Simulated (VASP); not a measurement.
# CaSnF4 (P4/mmm) in VASP: single point with r2SCAN

Aim: the single point of CaSnF4 with r2SCAN.

All numbers are computed with VASP 6.6.1; they aren't measurements. Logs are shortened: lines on timing, memory, paths and dates and some standing lists are left out, and cuts for length are marked.

### Step 1. The crystal as given

It takes space group P4/mmm (No. 123, tetragonal). Conventional cell: a = 4.005 Å, b = 4.005 Å, c = 5.780 Å, α = 90.00°, β = 90.00°, γ = 90.00°. Ca (site symmetry 4/mmm) has 8 F at 2.42 Å as nearest neighbours. Around Sn (site symmetry 4/mmm) lie 8 F at 2.52 Å. F (site symmetry 2mm) has 2 Ca at 2.42 Å and 2 Sn at 2.52 Å and 1 F at 2.71 Å as nearest neighbours.

The cell comes from a database or a generator and needn't be the stable form of this composition.

### Step 2. Single point, r2SCAN

POSCAR

```
CaSnF4
1.0
    4.0045500000      0.0000000000      0.0000000000
    0.0000000000      4.0045500000      0.0000000000
    0.0000000000      0.0000000000      5.7804700000
Ca Sn F
1 1 4
Direct
    0.0000000000      0.0000000000      0.5000000000
    0.5000000000      0.5000000000      0.0000000000
    0.5000000000      0.0000000000      0.2657400000
    0.5000000000      0.0000000000      0.7342600000
    0.0000000000      0.5000000000      0.7342600000
    0.0000000000      0.5000000000      0.2657400000
```

INCAR.step1

```
SYSTEM = CaSnF4
PREC = Accurate ; ENCUT = 520
ISMEAR = 0 ; SIGMA = 0.01
LREAL = .False. ; LASPH = .True.
NELM = 100 ; NBANDS = 35
GGA = PE ; ALGO = Normal
EDIFF = 1E-4 ; LWAVE = .True.
LCHARG = .False.
```

INCAR.step2

```
SYSTEM = CaSnF4
PREC = Accurate ; ENCUT = 520
EDIFF = 1E-6 ; ISMEAR = 0
SIGMA = 0.01 ; LREAL = .False.
LASPH = .True. ; NELM = 100
ALGO = Normal ; ISIF = 2
LWAVE = .False. ; LCHARG = .False.
METAGGA = R2SCAN ; LMIXTAU = .True.
NBANDS = 35 ; ISTART = 1
```

KPOINTS

```
Automatic mesh
0
Gamma
  3 3 2
  0 0 0
```

Potentials or basis: VASP PAW PBE potentials, release 64 (Ca_sv, Sn_d, F).

Launch:

```bash
$ cat potpaw_PBE.64/Ca_sv/POTCAR potpaw_PBE.64/Sn_d/POTCAR potpaw_PBE.64/F/POTCAR > POTCAR
$ cp INCAR.step1 INCAR
$ mpirun -np 1 vasp_std > vasp.out
$ cp INCAR.step2 INCAR
$ mpirun -np 1 vasp_std > vasp.out
```

OUTCAR:

```text
SYSTEM = CaSnF4
   PREC = Accurate
   ENCUT = 520
   EDIFF = 1E-6
   ISMEAR = 0
   LREAL = .False.
   LASPH = .True.
   NELM = 100
   ISIF = 2
   METAGGA = R2SCAN
   ISTART = 1

 ion  position               nearest neighbor table
   1  0.000  0.000  0.500-   3 2.42   4 2.42   5 2.42   6 2.42   5 2.42   6 2.42   3 2.42   4 2.42

   2  0.500  0.500  0.000-   3 2.52   4 2.52   5 2.52   6 2.52   3 2.52   4 2.52   5 2.52   6 2.52

   3  0.500  0.000  0.266-   1 2.42   1 2.42   2 2.52   2 2.52
   4  0.500  0.000  0.734-   1 2.42   1 2.42   2 2.52   2 2.52
   5  0.000  0.500  0.734-   1 2.42   1 2.42   2 2.52   2 2.52
   6  0.000  0.500  0.266-   1 2.42   1 2.42   2 2.52   2 2.52

  LATTYP: Found a simple tetragonal cell.
 ALAT       =     4.0045500000
 C/A-ratio  =     1.4434755466

  Lattice vectors:

 A1 = (   4.0045500000,   0.0000000000,   0.0000000000)
 A2 = (   0.0000000000,   4.0045500000,   0.0000000000)
 A3 = (   0.0000000000,   0.0000000000,   5.7804700000)

Analysis of symmetry for initial positions (statically):
=====================================================================
 Subroutine PRICEL returns:
 Original cell was already a primitive cell.

 Routine SETGRP: Setting up the symmetry group for a
 simple tetragonal supercell.

 Subroutine GETGRP returns: Found 16 space group operations
 (whereof 16 operations were pure point group operations)
 out of a pool of 16 trial point group operations.

The static configuration has the point symmetry D_4h.

Analysis of symmetry for dynamics (positions and initial velocities):
=====================================================================
 Subroutine PRICEL returns:
 Original cell was already a primitive cell.

 Routine SETGRP: Setting up the symmetry group for a
 simple tetragonal supercell.

 Subroutine GETGRP returns: Found 16 space group operations
 (whereof 16 operations were pure point group operations)
 out of a pool of 16 trial point group operations.

The dynamic configuration has the point symmetry D_4h.

 Subroutine INISYM returns: Found 16 space group operations
 (whereof 16 operations are pure point group operations),
 and found     1 'primitive' translations

----------------------------------------------------------------------------------------

                                     Primitive cell

  volume of cell :      92.6980

  direct lattice vectors                    reciprocal lattice vectors
     4.004550000  0.000000000  0.000000000     0.249715948  0.000000000  0.000000000
     0.000000000  4.004550000  0.000000000     0.000000000  0.249715948  0.000000000
     0.000000000  0.000000000  5.780470000     0.000000000  0.000000000  0.172996313

  length of vectors
     4.004550000  4.004550000  5.780470000     0.249715948  0.249715948  0.172996313

  position of ions in fractional coordinates (direct lattice)
     0.000000000  0.000000000  0.500000000
     0.500000000  0.500000000  0.000000000
     0.500000000  0.000000000  0.265740000
     0.500000000  0.000000000  0.734260000
     0.000000000  0.500000000  0.734260000
     0.000000000  0.500000000  0.265740000

  ion indices of the primitive-cell ions
   primitive index   ion index
                 1           1
                 2           2
                 3           3
                 4           4
                 5           5
                 6           6

----------------------------------------------------------------------------------------

 KPOINTS: Automatic mesh

Automatic generation of k-mesh.
 Grid dimensions read from file:
 generate k-points for:    3    3    2

 Generating k-lattice:

  Cartesian coordinates                     Fractional coordinates (reciprocal lattice)
     0.083238649  0.000000000  0.000000000     0.333333333  0.000000000  0.000000000
     0.000000000  0.083238649  0.000000000     0.000000000  0.333333333  0.000000000
     0.000000000  0.000000000  0.086498157     0.000000000  0.000000000  0.500000000

  Length of vectors
     0.083238649  0.083238649  0.086498157

  Shift w.r.t. Gamma in fractional coordinates (k-lattice)
     0.000000000  0.000000000  0.000000000

 Subroutine IBZKPT returns following result:
 ===========================================

 Found      6 irreducible k-points:

 Following reciprocal coordinates:
            Coordinates               Weight
  0.000000  0.000000  0.000000      1.000000
  0.333333  0.000000  0.000000      4.000000
  0.333333  0.333333  0.000000      4.000000
  0.000000  0.000000  0.500000      1.000000
  0.333333  0.000000  0.500000      4.000000
  0.333333  0.333333  0.500000      4.000000
   k-points           NKPTS =      6   k-points in BZ     NKDIM =      6   number of bands    NBANDS=     35
   number of dos      NEDOS =    301   number of ions     NIONS =      6
   total plane-waves  NPLWV =  43200
   dimension x,y,z NGX =    30 NGY =   30 NGZ =   48
   dimension x,y,z NGXF=    60 NGYF=   60 NGZF=   96
   ions per type =               1   1   4
   NGX,Y,Z   is equivalent  to a cutoff of  12.45, 12.45, 13.80 a.u.
   NGXF,Y,Z  is equivalent  to a cutoff of  24.91, 24.91, 27.61 a.u.
 SYSTEM =  CaSnF4
   PREC   = accura    normal or accurate (medium, high low for compatibility)
   ISTART =      1    job   : 0-new  1-cont  2-samecut
   ICHARG =      0    charge: 1-file 2-atom 10-const
   ISPIN  =      1    spin polarized calculation?
   LNONCOLLINEAR =      F non collinear calculations
   LSORBIT =      F    spin-orbit coupling
   LASPH  =      T    aspherical Exc in radial PAW
   ENCUT  =  520.0 eV  38.22 Ry    6.18 a.u.   7.45  7.45 10.75*2*pi/ulx,y,z
   NELM   =    100;   NELMIN=  2; NELMDL=  0     # of ELM steps
   EDIFF  = 0.1E-05   stopping-criterion for ELM
   LREAL  =      F    real-space projection
   EDIFFG = 0.1E-04   stopping-criterion for IOM
   NSW    =      0    number of steps for IOM
   IBRION =     -1    ionic relax: 0-MD 1-quasi-New 2-CG
   NFREE  =      0    steps in history (QN), initial steepest desc. (CG)
   ISIF   =      2    stress and relaxation
   ISYM   =      2    0-nonsym 1-usesym 2-fastsym
   POTIM  = 0.5000    time-step for ionic-motion
   TEBEG  =    0.0;   TEEND  =   0.0 temperature during run
   PSTRESS=    0.0 pullay stress
   NELECT =      52.0000    total number of electrons
   NUPDOWN=      -1.0000    fix difference up-down
   EMIN   =  10.00;   EMAX   =-10.00  energy-range for DOS
   EFERMI =   0.00;   METHOD = LEGACY
   ISMEAR =     0;   SIGMA  =   0.01  broadening in eV -4-tet -1-fermi 0-gaus
   EFERMI_NEDOS =   21; number of points for ismear=-14 and -15
   IALGO  =     38    algorithm
   IMIX   =      4    mixing-type and parameters
     AMIX     =   0.40;   BMIX     =  1.00
     AMIX_MAG =   1.60;   BMIX_MAG =  1.00
  volume/ion in A,a.u.               =      15.45       104.26
  Fermi-wavevector in a.u.,A,eV,Ry     =   1.350162  2.551435 24.802554  1.822936
  Thomas-Fermi vector in A             =   2.477689
   LORBIT       =      0    0 simple, 1 ext, 2 COOP (PROOUT), +10 PAW based schemes
   METAGGA = R2SCAN    functional components
   LHFCALC =     F    Hartree Fock is set to
   AEXX    =    0.0000 exact exchange contribution
   IVDW    =     0    specifies the selected vdW correction
   LEPSILON=     F    determine dielectric tensor
   LRPA    =     F    only Hartree local field effects (RPA)
 non-spin polarized calculation
 Gauss-broadening in eV      SIGMA  =   0.01
  energy-cutoff  :      520.00
  volume of cell :       92.70
 maximum number of plane-waves:      2518
 NGX is ok and might be reduce to    30
   NGX = 15   NGY = 15   NGZ = 21

 number of electron      51.9999968 magnetization

 Free energy of the ion-electron system (eV)
  ---------------------------------------------------
  ext. energy  EPLUGINS =         0.00000000
  ---------------------------------------------------
  free energy    TOTEN  =       -63.61363979 eV

  energy without entropy =      -63.61363979  energy(sigma->0) =      -63.61363979

 E-fermi :   1.9259     XC(G=0): -10.0259

 val. band max:        1.7845687564   @ k =   0.3333   0.3333   0.5000
 cond. band min:       5.7197454881   @ k =   0.0000   0.0000   0.5000
 fundamental gap:      3.9351767317
 Fermi energy:         1.9259404617

 k-point     1 :       0.0000    0.0000    0.0000
  band No.  band energies     occupation
      1     -38.2318      2.00000
      2     -21.6774      2.00000
      3     -21.6422      2.00000
      4     -21.2887      2.00000
      5     -21.0063      2.00000
      6     -18.8318      2.00000
[... 27 lines left out ...]
     34      10.8294      0.00000
     35      10.8294      0.00000

 k-point     2 :       0.3333    0.0000    0.0000
  band No.  band energies     occupation
      1     -38.2266      2.00000
      2     -21.6844      2.00000
      3     -21.4973      2.00000
      4     -21.4061      2.00000
      5     -21.1536      2.00000
      6     -18.8374      2.00000
[... 27 lines left out ...]
     34      10.7361      0.00000
     35      10.7650      0.00000

 k-point     3 :       0.3333    0.3333    0.0000
  band No.  band energies     occupation
      1     -38.2214      2.00000
      2     -21.6546      2.00000
      3     -21.5622      2.00000
      4     -21.3963      2.00000
      5     -21.2364      2.00000
      6     -18.8429      2.00000
[... 27 lines left out ...]
     34      10.7113      0.00000
     35      11.9243      0.00000

 k-point     4 :       0.0000    0.0000    0.5000
  band No.  band energies     occupation
      1     -38.2318      2.00000
      2     -21.7427      2.00000
      3     -21.5736      2.00000
      4     -21.1615      2.00000
      5     -21.1435      2.00000
      6     -18.8318      2.00000
[... 27 lines left out ...]
     34      10.8481      0.00000
     35      10.8481      0.00000

 k-point     5 :       0.3333    0.0000    0.5000
  band No.  band energies     occupation
      1     -38.2266      2.00000
      2     -21.5974      2.00000
      3     -21.5522      2.00000
      4     -21.3666      2.00000
      5     -21.2416      2.00000
      6     -18.8370      2.00000
[... 27 lines left out ...]
     34      10.7676      0.00000
     35      12.0964      0.00000

 k-point     6 :       0.3333    0.3333    0.5000
  band No.  band energies     occupation
      1     -38.2214      2.00000
      2     -21.6302      2.00000
      3     -21.5386      2.00000
      4     -21.4191      2.00000
      5     -21.2592      2.00000
      6     -18.8438      2.00000
[... 27 lines left out ...]
     34      10.5703      0.00000
     35      10.9247      0.00000

------------------------ aborting loop because EDIFF is reached ----------------------------------------

  FORCE on cell =-STRESS in cart. coord.  units (eV):
  Direction    XX          YY          ZZ          XY          YZ          ZX
  --------------------------------------------------------------------------------------
  -------------------------------------------------------------------------------------
  Total       -1.5357147     -1.5357147     -1.6784316      0.0000000     -0.0000000      0.0000000
  in kB      -26.5430314    -26.5430314    -29.0097259      0.0000000     -0.0000000      0.0000000
  external PRESSURE =     -27.3652629 kB  Pullay stress =       0.0000000 kB

 VOLUME and BASIS-vectors are now :
 -----------------------------------------------------------------------------
  energy-cutoff  :      520.00
  volume of cell :       92.70
      direct lattice vectors                 reciprocal lattice vectors
     4.004550000  0.000000000  0.000000000     0.249715948  0.000000000  0.000000000
     0.000000000  4.004550000  0.000000000     0.000000000  0.249715948  0.000000000
     0.000000000  0.000000000  5.780470000     0.000000000  0.000000000  0.172996313

 POSITION                                       TOTAL-FORCE (eV/Angst)
 -----------------------------------------------------------------------------------
      0.00000      0.00000      2.89024        -0.000000     -0.000000      0.000000
      2.00228      2.00228      0.00000        -0.000000     -0.000000      0.000000
      2.00228      0.00000      1.53610        -0.000000      0.000000     -0.052207
      2.00228      0.00000      4.24437        -0.000000      0.000000      0.052207
      0.00000      2.00228      4.24437        -0.000000      0.000000      0.052207
      0.00000      2.00228      1.53610         0.000000     -0.000000     -0.052207
 -----------------------------------------------------------------------------------
    total drift:                                0.000000      0.000000     -0.000000

  FREE ENERGIE OF THE ION-ELECTRON SYSTEM (eV)
  ---------------------------------------------------
  free  energy   TOTEN  =       -63.6136397864 eV

  energy  without entropy=      -63.6136397864  energy(sigma->0) =      -63.61363979
```

Run time: 67 s. Hardware: 1 thread of Intel Xeon Platinum 8488C (Sapphire Rapids), shared host; peak memory 0.21 GiB.

Results:

- Free energy: -63.6136 eV
- Pressure: -2.7 GPa
- Largest force: 0.052 eV/Å
- Band gap on the k mesh: 3.94 eV, indirect (least direct gap 4.62 eV)

Forces on the atoms (eV/Å):
```
Ca   0.000  0.000  0.000
Sn   0.000  0.000  0.000
F    0.000  0.000 -0.052
F    0.000  0.000  0.052
F    0.000  0.000  0.052
F    0.000  0.000 -0.052
```

Levels at points of the mesh, in eV from the valence-band top:
```csv
k point,band 24,band 25,band 26,band 27,band 28,band 29
"(0.00, 0.00, 0.00)",-2.77,-2.64,-1.67,5.08,6.42,6.58
"(0.00, 0.00, 0.50)",-2.76,-2.76,-0.68,3.94,6.60,6.60
```

Caveat: the k mesh is coarse (spacing up to 0.54 Å⁻¹), so the values aren't converged; the PAW data sets were made with another functional, which shifts forces and pressure a little; spin-orbit coupling is left out, which moves the levels of the heavy elements; an odd mesh through Γ misses points on the zone boundary, where band edges often lie.
